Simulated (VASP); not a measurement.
# BIr (P-6m2) in VASP: notebook

The runs below take BIr through single point, relaxation of cell and atoms, with PBEsol.

All numbers are computed with VASP 6.6.1; they aren't measurements. Logs are shortened: lines on timing, memory, paths and dates and some standing lists are left out, and cuts for length are marked.

## (1) The crystal as given

The structure is hexagonal, space group P-6m2 (No. 187). Conventional cell: a = 3.019 Å, b = 3.019 Å, c = 2.696 Å, α = 90.00°, β = 90.00°, γ = 120.00°. B (site symmetry -6m2) has 6 Ir at 2.20 Å as nearest neighbours. Around Ir (site symmetry -6m2) lie 6 B at 2.20 Å.

The cell comes from a database or a generator and needn't be the stable form of this composition.

## (2) Single point, PBEsol

INCAR

```
PREC = Accurate
ENCUT = 520
EDIFF = 1E-7
ISMEAR = 0
SIGMA = 0.1
LREAL = F
LASPH = T
NELM = 100
ALGO = Normal
ISIF = 2
LWAVE = F
LCHARG = F
GGA = PS
NBANDS = 13
```

KPOINTS

```
Automatic mesh
0
Gamma
  15 15 16
```

POSCAR

```
BIr
1.0
    3.0187874373      0.0000000000      0.0000000000
   -1.5093937186      2.6143466093      0.0000000000
    0.0000000000      0.0000000000      2.6955608925
B Ir
1 1
Direct
    0.3333333333      0.6666666667      0.5000000000
    0.0000000000      0.0000000000      0.0000000000
```

Potentials or basis: VASP PAW PBE potentials, release 64 (B, Ir).

Started as:

```sh
$ cat potpaw_PBE.64/B/POTCAR potpaw_PBE.64/Ir/POTCAR > POTCAR
$ mpirun -np 1 vasp_std > vasp.out
```

OUTCAR:

```text
PREC = Accurate
   ENCUT = 520
   EDIFF = 1E-7
   ISMEAR = 0
   LREAL = F
   LASPH = T
   NELM = 100
   ISIF = 2
   GGA = PS

 ion  position               nearest neighbor table
   1  0.333  0.667  0.500-   2 2.20   2 2.20   2 2.20   2 2.20   2 2.20   2 2.20
   2  0.000  0.000  0.000-   1 2.20   1 2.20   1 2.20   1 2.20   1 2.20   1 2.20

  LATTYP: Found a hexagonal cell.
 ALAT       =     3.0187874373
 C/A-ratio  =     0.8929283524

  Lattice vectors:

 A1 = (   3.0187874373,   0.0000000000,   0.0000000000)
 A2 = (  -1.5093937186,   2.6143466093,   0.0000000000)
 A3 = (   0.0000000000,   0.0000000000,   2.6955608925)

Analysis of symmetry for initial positions (statically):
=====================================================================
 Subroutine PRICEL returns:
 Original cell was already a primitive cell.

 Routine SETGRP: Setting up the symmetry group for a
 hexagonal supercell.

 Subroutine GETGRP returns: Found 12 space group operations
 (whereof 12 operations were pure point group operations)
 out of a pool of 24 trial point group operations.

The static configuration has the point symmetry D_3h.

Analysis of symmetry for dynamics (positions and initial velocities):
=====================================================================
 Subroutine PRICEL returns:
 Original cell was already a primitive cell.

 Routine SETGRP: Setting up the symmetry group for a
 hexagonal supercell.

 Subroutine GETGRP returns: Found 12 space group operations
 (whereof 12 operations were pure point group operations)
 out of a pool of 24 trial point group operations.

The dynamic configuration has the point symmetry D_3h.

 Subroutine INISYM returns: Found 12 space group operations
 (whereof 12 operations are pure point group operations),
 and found     1 'primitive' translations

----------------------------------------------------------------------------------------

                                     Primitive cell

  volume of cell :      21.2738

  direct lattice vectors                    reciprocal lattice vectors
     3.018787437  0.000000000  0.000000000     0.331258832  0.191252376  0.000000000
    -1.509393719  2.614346609  0.000000000     0.000000000  0.382504751  0.000000000
     0.000000000  0.000000000  2.695560893     0.000000000  0.000000000  0.370980304

  length of vectors
[... 86 lines left out ...]
   IBRION =     -1    ionic relax: 0-MD 1-quasi-New 2-CG
   NFREE  =      0    steps in history (QN), initial steepest desc. (CG)
   ISIF   =      2    stress and relaxation
   ISYM   =      2    0-nonsym 1-usesym 2-fastsym
   POTIM  = 0.5000    time-step for ionic-motion
   TEBEG  =    0.0;   TEEND  =   0.0 temperature during run
   PSTRESS=    0.0 pullay stress
   NELECT =      12.0000    total number of electrons
   NUPDOWN=      -1.0000    fix difference up-down
   EMIN   =  10.00;   EMAX   =-10.00  energy-range for DOS
   EFERMI =   0.00;   METHOD = LEGACY
   ISMEAR =     0;   SIGMA  =   0.10  broadening in eV -4-tet -1-fermi 0-gaus
   EFERMI_NEDOS =   21; number of points for ismear=-14 and -15
   IALGO  =     38    algorithm
   IMIX   =      4    mixing-type and parameters
     AMIX     =   0.40;   BMIX     =  1.00
     AMIX_MAG =   1.60;   BMIX_MAG =  1.00
  volume/ion in A,a.u.               =      10.64        71.78
  Fermi-wavevector in a.u.,A,eV,Ry     =   1.352655  2.556147 24.894238  1.829675
  Thomas-Fermi vector in A             =   2.479975
   LORBIT       =      0    0 simple, 1 ext, 2 COOP (PROOUT), +10 PAW based schemes
   GGA     = PS    functional components
   LHFCALC =     F    Hartree Fock is set to
   AEXX    =    0.0000 exact exchange contribution
   IVDW    =     0    specifies the selected vdW correction
   LEPSILON=     F    determine dielectric tensor
   LRPA    =     F    only Hartree local field effects (RPA)
 non-spin polarized calculation
 Gauss-broadening in eV      SIGMA  =   0.10
  energy-cutoff  :      520.00
  volume of cell :       21.27
 maximum number of plane-waves:       592
 NGX is ok and might be reduce to    24
   NGX = 11   NGY = 11   NGZ = 11

 number of electron      12.0000000 magnetization

 Free energy of the ion-electron system (eV)
  ---------------------------------------------------
  ext. energy  EPLUGINS =         0.00000000
  ---------------------------------------------------
  free energy    TOTEN  =       -17.28566563 eV

  energy without entropy =      -17.28217211  energy(sigma->0) =      -17.28391887

 E-fermi :   9.3944     XC(G=0): -13.3504

 val. band max:        9.3810486508   @ k =   0.2667   0.2667   0.3125
 cond. band min:       9.3968126190   @ k =   0.3333   0.2000   0.3125
 fundamental gap:      0.0157639681
 Fermi energy:         9.3943877429

 k-point     1 :       0.0000    0.0000    0.0000
  band No.  band energies     occupation
      1      -4.0906      2.00000
      2       2.7878      2.00000
      3       4.2005      2.00000
      4       4.2005      2.00000
      5       8.2629      2.00000
      6       8.2629      2.00000
      7      12.0090      0.00000
      8      15.1508      0.00000
      9      15.1508      0.00000
     10      17.6906      0.00000
     11      23.4651      0.00000
     12      23.4651      0.00000
     13      23.9095      0.00000
[... 354 lines left out ...]
  band No.  band energies     occupation
      1      -0.0599      2.00000
      2       1.4891      2.00000
      3       3.7900      2.00000
      4       5.5537      2.00000
      5       7.3407      2.00000
      6       7.8955      2.00000
      7       8.5856      2.00000
      8      10.4895      0.00000
      9      17.3193      0.00000
     10      22.0050      0.00000
     11      23.1433      0.00000
     12      24.8322      0.00000
     13      28.6532      0.00000

 [... further k-points ...]
[... 5 lines left out ...]
  --------------------------------------------------------------------------------------
  -------------------------------------------------------------------------------------
  Total        0.1782152      0.1782152      0.1911615      0.0000000      0.0000000      0.0000000
  in kB       13.4217935     13.4217935     14.3968076      0.0000000      0.0000000      0.0000000
  external PRESSURE =      13.7467982 kB  Pullay stress =       0.0000000 kB

 VOLUME and BASIS-vectors are now :
 -----------------------------------------------------------------------------
  energy-cutoff  :      520.00
  volume of cell :       21.27
      direct lattice vectors                 reciprocal lattice vectors
     3.018787437  0.000000000  0.000000000     0.331258832  0.191252376  0.000000000
    -1.509393719  2.614346609  0.000000000     0.000000000  0.382504751  0.000000000
     0.000000000  0.000000000  2.695560893     0.000000000  0.000000000  0.370980304

 POSITION                                       TOTAL-FORCE (eV/Angst)
 -----------------------------------------------------------------------------------
     -0.00000      1.74290      1.34778         0.000000     -0.000000      0.000000
      0.00000      0.00000      0.00000        -0.000000      0.000000      0.000000
 -----------------------------------------------------------------------------------
    total drift:                                0.000000     -0.000000      0.000000

  FREE ENERGIE OF THE ION-ELECTRON SYSTEM (eV)
  ---------------------------------------------------
  free  energy   TOTEN  =       -17.2856656258 eV

  energy  without entropy=      -17.2821721129  energy(sigma->0) =      -17.28391887
```

stdout:

```text
POSCAR found type information on POSCAR B Ir
 POSCAR found :  2 types and       2 ions
 scaLAPACK will be used
 -----------------------------------------------------------------------------
|                                                                             |
|                                                                             |
|     You enforced a specific xc type in the INCAR file but a different       |
|     I HOPE YOU KNOW WHAT YOU ARE DOING!                                     |
|                                                                             |
 -----------------------------------------------------------------------------

 LDA part: xc-table for (Slater+PW92), standard interpolation
 POSCAR, INCAR and KPOINTS ok, starting setup
 FFT: planning ... GRIDC
 FFT: planning ... GRID_SOFT
 FFT: planning ... GRID
 WAVECAR not read
 entering main loop
```

Run time: 36 s. Hardware: 1 thread of Intel Xeon Platinum 8488C (Sapphire Rapids), shared host; peak memory 0.19 GiB.

What came out:

```
Free energy            : -17.2857 eV
Pressure               : 1.4 GPa
Band gap on the k mesh : none (metal or under the smearing width)
```

Stress tensor (GPa, compression positive):
```
1.34 0.00 0.00
0.00 1.34 0.00
0.00 0.00 1.44
```

Caveat: the PAW data sets were made with another functional, which shifts forces and pressure a little.

## (3) Relaxation of cell and atoms, PBEsol

This run uses another cell than the first one, of 10.83 Å³/atom, 1.018 times its volume.

INCAR

```
SYSTEM = BIr
PREC = Accurate
ENCUT = 600
EDIFF = 1E-7
ISMEAR = 0
SIGMA = 0.1
LREAL = .False.
LASPH = .True.
NELM = 100
ALGO = Normal
ISIF = 3
LWAVE = .False.
LCHARG = .False.
GGA = PS
IBRION = 2
NSW = 100
EDIFFG = -0.005
```

KPOINTS

```
Automatic mesh
0
Gamma
  15 15 16
  0 0 0
```

POSCAR

```
BIr
1.0
    3.0421080792      0.0000000000      0.0000000000
   -1.5210540396      2.6345428776      0.0000000000
    0.0000000000      0.0000000000      2.7029723100
B Ir
1 1
Direct
    0.3333333300      0.6666666700      0.5000000000
    0.0000000000      0.0000000000      0.0000000000
```

Potentials or basis: VASP PAW PBE potentials, release 64 (B, Ir).

Started as:

```sh
$ cat potpaw_PBE.64/B/POTCAR potpaw_PBE.64/Ir/POTCAR > POTCAR
$ mpirun -np 1 vasp_std > vasp.out
```

Wall time 1.7 min (1 thread of Intel Xeon Platinum 8488C (Sapphire Rapids), shared host); peak memory 0.21 GiB.

It converged, with:

| Item | Value |
| --- | --- |
| Free energy | -17.2870 eV |
| Relaxed volume | 10.68 Å³/atom |
| Relaxed cell | a = 3.024 Å, b = 3.024 Å, c = 2.698 Å, α = 90.00°, β = 90.00°, γ = 120.00° |
| Space group after relaxing (to 0.05 Å) | P-6m2 (No. 187) |
| Energy gained by relaxing | 2.1 meV/atom |
| Ionic steps | 6 |
| Pressure after relaxing | 0.1 GPa |
| Band gap on the k mesh | none (metal or under the smearing width) |

Step by step:
| step | energy change (eV) | largest force (eV/Å) | pressure (GPa) | volume (Å³) |
| --- | --- | --- | --- | --- |
| 1 | 0.0000 | 0.0000 | -4.27 | 21.66 |
| 2 | 0.0147 | 0.0000 | 10.30 | 20.77 |
| 3 | -0.0039 | 0.0000 | 0.04 | 21.38 |
| 4 | -0.0039 | 0.0000 | 0.12 | 21.37 |
| 5 | -0.0041 | 0.0000 | 0.04 | 21.35 |
| 6 | -0.0042 | 0.0000 | 0.06 | 21.36 |

Final structure:
```xyz
2
Lattice="3.0235 0.0000 0.0000 -1.5118 2.6185 0.0000 0.0000 0.0000 2.6980" Properties=species:S:1:pos:R:3 pbc="T T T"
B     0.0000    1.7456    1.3490
Ir    0.0000    0.0000    0.0000
```

Levels at points of the mesh, in eV from the Fermi level:
```
           k point  band 2  band 3  band 4  band 5  band 6  band 7  band 8  band 9  band 10
(0.00, 0.00, 0.00)   -6.57   -5.16   -5.16   -1.12   -1.12    2.63    5.74    5.74     8.29
(0.00, 0.00, 0.50)   -7.92   -4.58   -4.58   -3.48   -3.48    1.61    4.67    4.67     9.88
```

Caveat: the PAW data sets were made with another functional, which shifts forces and pressure a little.

## (4) Single point, PBEsol

This run uses another cell than the first one, of 9.28 Å³/atom, 0.872 times its volume.

INCAR

```
PREC     = Accurate       # precision mode
ENCUT    = 520            # plane-wave cutoff, eV
EDIFF    = 1E-6           # SCF threshold, eV
ISMEAR   = 0              # smearing method
SIGMA    = 0.1            # smearing width, eV
LREAL    = False          # projectors in reciprocal space
LASPH    = True           # aspherical terms in the spheres
NELM     = 100            # most SCF steps
ALGO     = Normal         # electronic algorithm
ISIF     = 2              # what is computed and relaxed
LWAVE    = False          # write WAVECAR
LCHARG   = True           # write CHGCAR
GGA      = PS             # functional
LELF     = True           # ELF
LVHAR    = True         
NBANDS   = 13             # bands
```

KPOINTS

```
Automatic mesh
0
Gamma
  18 18 16
```

POSCAR

```
BIr
1.0
    2.8600128581      0.0000000000      0.0000000000
   -1.4300064291      2.4768437903      0.0000000000
    0.0000000000      0.0000000000      2.6186892500
B Ir
1 1
Direct
    0.3333333333      0.6666666667      0.5000000000
    0.0000000000      0.0000000000      0.0000000000
```

Started as:

```sh
$ cat potpaw_PBE.64/B/POTCAR potpaw_PBE.64/Ir/POTCAR > POTCAR
$ mpirun -np 1 vasp_std > vasp.out
```

Run time: 38 s. Hardware: 1 thread of Intel Xeon Platinum 8488C (Sapphire Rapids), shared host; peak memory 0.21 GiB.

Results (log left out):

```
Free energy            : -16.7954 eV
Pressure               : 63.3 GPa
Band gap on the k mesh : none (metal or under the smearing width)
```

Stress tensor (GPa, compression positive):
```
63.19  0.00  0.00
 0.00 63.19  0.00
 0.00  0.00 63.58
```

Levels at points of the mesh, in eV from the Fermi level:
| k point | band 2 | band 3 | band 4 | band 5 | band 6 | band 7 | band 8 | band 9 | band 10 | band 11 |
| --- | --- | --- | --- | --- | --- | --- | --- | --- | --- | --- |
| (0.00, 0.00, 0.00) | -8.12 | -6.34 | -6.34 | -1.54 | -1.54 | 1.91 | 6.10 | 6.10 | 8.52 | 15.02 |
| (0.50, 0.00, 0.00) | -8.86 | -6.83 | -5.31 | -2.11 | -1.91 | 0.68 | 0.80 | 7.42 | 11.52 | 13.41 |
| (0.00, 0.00, 0.50) | -9.02 | -5.49 | -5.49 | -4.49 | -4.49 | 1.36 | 4.56 | 4.56 | 9.96 | 14.54 |
| (0.50, 0.00, 0.50) | -8.82 | -7.28 | -4.30 | -1.71 | -0.72 | 0.41 | 6.80 | 7.15 | 9.11 | 10.32 |

Caveat: the pressure on the cell as given is tens of GPa; the PAW data sets were made with another functional, which shifts forces and pressure a little. Spin-orbit coupling is left out, which matters for the levels of Ir.

(Continued in part 2 of 2.)
